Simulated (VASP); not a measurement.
# Rb3Ba (Imm2) in VASP: further runs

Runs on Rb3Ba. Level: PBEsol. Tasks: single point.

Everything below comes from runs of VASP 6.6.1. Logs are shortened: lines on timing, memory, paths and dates and some standing lists are left out, and cuts for length are marked.

### Step 1. The cell of the first run

Symmetry: Imm2, No. 44, orthorhombic system. The conventional cell has a = 7.799 Å, b = 7.799 Å, c = 11.029 Å, α = 90.00°, β = 90.00°, γ = 90.00°.

### Step 2. Single point, PBEsol (one atom moved)

INCAR reads:

```
ALGO = Normal
EDIFF = 1E-7
ENCUT = 520
GGA = PS
ISIF = 2
ISMEAR = 0
LASPH = T
LCHARG = T
LELF = T
LREAL = F
LVHAR = T
LWAVE = F
NBANDS = 26
NELM = 100
PREC = Accurate
SIGMA = 0.1
```

KPOINTS reads:

```
k-points
0
Gamma
  6 6 6
```

POSCAR reads:

```
Rb3Ba
1.0
    0.0000000000      5.5144300000      5.5144300000
    5.5144300000      0.0000000000      5.5144300000
    5.5144300000      5.5144300000      0.0000000000
Rb Ba
3 1
Direct
    0.2500000000      0.2500000000      0.2500000000
    0.7704010206      0.7295989794      0.7704010206
    0.5000000000      0.5000000000      0.5000000000
    0.0000000000      0.0000000000      0.0000000000
```

Potentials or basis: VASP PAW PBE potentials, release 64 (Rb_sv, Ba_sv).

Launch:

```sh
> cat potpaw_PBE.64/Rb_sv/POTCAR potpaw_PBE.64/Ba_sv/POTCAR > POTCAR
> mpirun -np 1 vasp_std > vasp.out
```

OUTCAR:

```text
EDIFF = 1E-7
   ENCUT = 520
   GGA = PS
   ISIF = 2
   ISMEAR = 0
   LASPH = T
   LREAL = F
   NELM = 100
   PREC = Accurate

 ion  position               nearest neighbor table
   1  0.250  0.250  0.250-   4 4.78   4 4.78   4 4.78   3 4.78   4 4.78   3 4.78   3 4.78   3 4.78
                             2 5.29   2 5.52   2 5.52   2 5.52   2 5.52   2 5.74
   2  0.770  0.730  0.770-   3 4.65   3 4.65   4 4.65   4 4.65   3 4.91   4 4.91   3 4.91   4 4.91
                             1 5.29   1 5.52   1 5.52   1 5.52   1 5.52   1 5.74
   3  0.500  0.500  0.500-   2 4.65   2 4.65   1 4.78   1 4.78   1 4.78   1 4.78   2 4.91   2 4.91

   4  0.000  0.000  0.000-   2 4.65   2 4.65   1 4.78   1 4.78   1 4.78   1 4.78   2 4.91   2 4.91

  LATTYP: Found a face centered cubic cell.
 ALAT       =    11.0288600000

  Lattice vectors:

 A1 = (   0.0000000000,   5.5144300000,   5.5144300000)
 A2 = (   5.5144300000,   0.0000000000,   5.5144300000)
 A3 = (   5.5144300000,   5.5144300000,   0.0000000000)

Analysis of symmetry for initial positions (statically):
=====================================================================
 Subroutine PRICEL returns:
 Original cell was already a primitive cell.

 Routine SETGRP: Setting up the symmetry group for a
 face centered cubic supercell.

 Subroutine GETGRP returns: Found  4 space group operations
 (whereof  4 operations were pure point group operations)
 out of a pool of 48 trial point group operations.

The static configuration has the point symmetry C_2v.

Analysis of symmetry for dynamics (positions and initial velocities):
=====================================================================
 Subroutine PRICEL returns:
 Original cell was already a primitive cell.

 Routine SETGRP: Setting up the symmetry group for a
 face centered cubic supercell.

 Subroutine GETGRP returns: Found  4 space group operations
 (whereof  4 operations were pure point group operations)
 out of a pool of 48 trial point group operations.

The dynamic configuration has the point symmetry C_2v.

 Subroutine INISYM returns: Found  4 space group operations
 (whereof  4 operations are pure point group operations),
 and found     1 'primitive' translations

----------------------------------------------------------------------------------------

                                     Primitive cell
[... 88 lines left out ...]
   ICHARG =      2    charge: 1-file 2-atom 10-const
   ISPIN  =      1    spin polarized calculation?
   LNONCOLLINEAR =      F non collinear calculations
   LSORBIT =      F    spin-orbit coupling
   LASPH  =      T    aspherical Exc in radial PAW
   ENCUT  =  520.0 eV  38.22 Ry    6.18 a.u.  14.50 14.50 14.50*2*pi/ulx,y,z
   NELM   =    100;   NELMIN=  2; NELMDL= -5     # of ELM steps
   EDIFF  = 0.1E-06   stopping-criterion for ELM
   LREAL  =      F    real-space projection
   EDIFFG = 0.1E-05   stopping-criterion for IOM
   NSW    =      0    number of steps for IOM
   IBRION =     -1    ionic relax: 0-MD 1-quasi-New 2-CG
   NFREE  =      0    steps in history (QN), initial steepest desc. (CG)
   ISIF   =      2    stress and relaxation
   ISYM   =      2    0-nonsym 1-usesym 2-fastsym
   POTIM  = 0.5000    time-step for ionic-motion
   TEBEG  =    0.0;   TEEND  =   0.0 temperature during run
   PSTRESS=    0.0 pullay stress
   NELECT =      37.0000    total number of electrons
   NUPDOWN=      -1.0000    fix difference up-down
   EMIN   =  10.00;   EMAX   =-10.00  energy-range for DOS
   EFERMI =   0.00;   METHOD = LEGACY
   ISMEAR =     0;   SIGMA  =   0.10  broadening in eV -4-tet -1-fermi 0-gaus
   EFERMI_NEDOS =   21; number of points for ismear=-14 and -15
   IALGO  =     38    algorithm
   IMIX   =      4    mixing-type and parameters
     AMIX     =   0.40;   BMIX     =  1.00
     AMIX_MAG =   1.60;   BMIX_MAG =  1.00
  volume/ion in A,a.u.               =      83.84       565.81
  Fermi-wavevector in a.u.,A,eV,Ry     =   0.785172  1.483760  8.387924  0.616495
  Thomas-Fermi vector in A             =   1.889454
   LORBIT       =      0    0 simple, 1 ext, 2 COOP (PROOUT), +10 PAW based schemes
   GGA     = PS    functional components
   LHFCALC =     F    Hartree Fock is set to
   AEXX    =    0.0000 exact exchange contribution
   IVDW    =     0    specifies the selected vdW correction
   LEPSILON=     F    determine dielectric tensor
   LRPA    =     F    only Hartree local field effects (RPA)
 non-spin polarized calculation
 Gauss-broadening in eV      SIGMA  =   0.10
  energy-cutoff  :      520.00
  volume of cell :      335.38
 maximum number of plane-waves:      9185
 NGX is ok and might be reduce to    60
   NGX = 29   NGY = 29   NGZ = 29

 number of electron      37.0000000 magnetization

 Free energy of the ion-electron system (eV)
  ---------------------------------------------------
  ext. energy  EPLUGINS =         0.00000000
  ---------------------------------------------------
  free energy    TOTEN  =        -4.59839939 eV

  energy without entropy =       -4.57280803  energy(sigma->0) =       -4.58560371

 E-fermi :   0.2000     XC(G=0):  -5.9750

 val. band max:        0.1947590648   @ k =   0.5000   0.1667   0.5000
 cond. band min:       0.2550899260   @ k =   0.3333   0.3333   0.0000
 fundamental gap:      0.0603308612
 Fermi energy:         0.1999502076

 k-point     1 :       0.0000    0.0000    0.0000
  band No.  band energies     occupation
      1     -29.8624      2.00000
      2     -28.3385      2.00000
      3     -28.2578      2.00000
      4     -28.2503      2.00000
      5     -14.9615      2.00000
      6     -14.9596      2.00000
[... 685 lines left out ...]
     25       1.4985      0.00000
     26       2.5680      0.00000

 [... further k-points ...]
[... 5 lines left out ...]
  --------------------------------------------------------------------------------------
  -------------------------------------------------------------------------------------
  Total       -0.4719083     -0.4960792     -0.4719083      0.0000000      0.0000000      0.0553550
  in kB       -2.2544278     -2.3698984     -2.2544278      0.0000000      0.0000000      0.2644450
  external PRESSURE =      -2.2929180 kB  Pullay stress =       0.0000000 kB

 VOLUME and BASIS-vectors are now :
 -----------------------------------------------------------------------------
  energy-cutoff  :      520.00
  volume of cell :      335.38
      direct lattice vectors                 reciprocal lattice vectors
     0.000000000  5.514430000  5.514430000    -0.090671203  0.090671203  0.090671203
     5.514430000  0.000000000  5.514430000     0.090671203 -0.090671203  0.090671203
     5.514430000  5.514430000  0.000000000     0.090671203  0.090671203 -0.090671203

 POSITION                                       TOTAL-FORCE (eV/Angst)
 -----------------------------------------------------------------------------------
      2.75721      2.75721      2.75721         0.000000      0.009290      0.000000
      8.27164      8.49665      8.27164         0.000000     -0.114013      0.000000
      5.51443      5.51443      5.51443         0.000000      0.040794      0.000000
      0.00000      0.00000      0.00000         0.000000      0.063930      0.000000
 -----------------------------------------------------------------------------------
    total drift:                               -0.000000     -0.000007     -0.000000

  FREE ENERGIE OF THE ION-ELECTRON SYSTEM (eV)
  ---------------------------------------------------
  free  energy   TOTEN  =        -4.5983993892 eV

  energy  without entropy=       -4.5728080307  energy(sigma->0) =       -4.58560371
```

stdout:

```text
POSCAR found type information on POSCAR RbBa
 POSCAR found :  2 types and       4 ions
 scaLAPACK will be used
 -----------------------------------------------------------------------------
|                                                                             |
|                                                                             |
|     You enforced a specific xc type in the INCAR file but a different       |
|     I HOPE YOU KNOW WHAT YOU ARE DOING!                                     |
|                                                                             |
 -----------------------------------------------------------------------------

 LDA part: xc-table for (Slater+PW92), standard interpolation
 POSCAR, INCAR and KPOINTS ok, starting setup
 FFT: planning ... GRIDC
 FFT: planning ... GRID_SOFT
 FFT: planning ... GRID
 WAVECAR not read
 entering main loop
```

It took 3.7 min on 1 thread of Intel Xeon 6975P-C (Granite Rapids), shared host; peak memory 0.74 GiB.

What came out:

| Property | Result |
| --- | --- |
| Free energy | -4.5984 eV |
| Pressure | -0.2 GPa |
| Largest force | 0.114 eV/Å |
| Band gap on the k mesh | zero (an odd number of electrons rules out a gap without spin polarisation) |

Forces on the atoms (eV/Å):
```
Rb   0.000  0.009  0.000
Rb   0.000 -0.114  0.000
Rb   0.000  0.041  0.000
Ba   0.000  0.064  0.000
```

Levels at points of the mesh, in eV from the Fermi level:
| k point | band 16 | band 17 | band 18 | band 19 | band 20 | band 21 |
| --- | --- | --- | --- | --- | --- | --- |
| (0.00, 0.00, 0.00) | -12.53 | -2.18 | 0.51 | 0.51 | 0.55 | 0.56 |
| (0.50, 0.00, 0.00) | -12.54 | -1.24 | -0.87 | 0.47 | 0.47 | 0.64 |
| (0.00, 0.50, 0.00) | -12.54 | -1.20 | -0.90 | 0.48 | 0.48 | 0.59 |
| (0.50, 0.50, 0.00) | -12.54 | -0.88 | -0.59 | -0.16 | -0.11 | 0.82 |
| (0.50, 0.00, 0.50) | -12.54 | -0.89 | -0.58 | -0.15 | -0.10 | 0.82 |

Caveat: the cell differs from its parent crystal (one atom moved); the PAW data sets were made with another functional, which shifts forces and pressure a little; spin-orbit coupling is left out, which moves the levels of the heavy elements.

### Step 3. Single point, PBEsol (one atom moved)

INCAR reads:

```
SYSTEM = Rb3Ba
ALGO = Normal
EDIFF = 1E-6
ENCUT = 520
GGA = PS
ISIF = 2
ISMEAR = 0
LASPH = .TRUE.
LCHARG = .FALSE.
LREAL = .FALSE.
LWAVE = .FALSE.
NBANDS = 26
NELM = 100
PREC = Accurate
SIGMA = 0.1
```

KPOINTS reads:

```
k-points
0
G
  6 6 6
  0 0 0
```

Changes to POSCAR since step 2:

```diff
@@ -8,4 +8,4 @@
 Direct
-    0.2500000000      0.2500000000      0.2500000000
-    0.7704010206      0.7295989794      0.7704010206
+    0.2363993196      0.2636006804      0.2636006804
+    0.7500000000      0.7500000000      0.7500000000
     0.5000000000      0.5000000000      0.5000000000
```

Potentials or basis: VASP PAW PBE potentials, release 64 (Rb_sv, Ba_sv).

Launch:

```sh
> cat potpaw_PBE.64/Rb_sv/POTCAR potpaw_PBE.64/Ba_sv/POTCAR > POTCAR
> mpirun -np 1 vasp_std > vasp.out
```

It took 3.3 min on 1 thread of Intel Xeon 6975P-C (Granite Rapids), shared host; peak memory 0.73 GiB.

The run converged. Its results:

```
Free energy            : -4.6055 eV
Pressure               : -0.2 GPa
Largest force          : 0.076 eV/Å
Band gap on the k mesh : zero (an odd number of electrons rules out a gap without spin polarisation)
```

Forces on the atoms (eV/Å):
```
Rb  -0.076  0.000  0.000
Rb   0.006  0.000  0.000
Rb   0.027  0.000  0.000
Ba   0.043  0.000  0.000
```

Levels at points of the mesh, in eV from the Fermi level:
```
           k point  band 15  band 16  band 17  band 18  band 19  band 20  band 21  band 22
(0.00, 0.00, 0.00)   -12.54   -12.53    -2.18     0.51     0.51     0.55     0.56     0.56
(0.50, 0.00, 0.00)   -12.54   -12.54    -1.24    -0.87     0.47     0.47     0.64     0.99
(0.00, 0.50, 0.00)   -12.54   -12.54    -1.21    -0.90     0.48     0.48     0.60     0.97
(0.50, 0.50, 0.00)   -12.54   -12.54    -0.88    -0.59    -0.16    -0.11     0.82     0.82
(0.00, 0.50, 0.50)   -12.54   -12.54    -0.89    -0.59    -0.16    -0.10     0.82     0.82
```

Caveat: the cell differs from its parent crystal (one atom moved); the PAW data sets were made with another functional, which shifts forces and pressure a little; spin-orbit coupling is left out, which moves the levels of the heavy elements.

The gap in the log of VASP goes by the Fermi energy; the results here count the filled bands.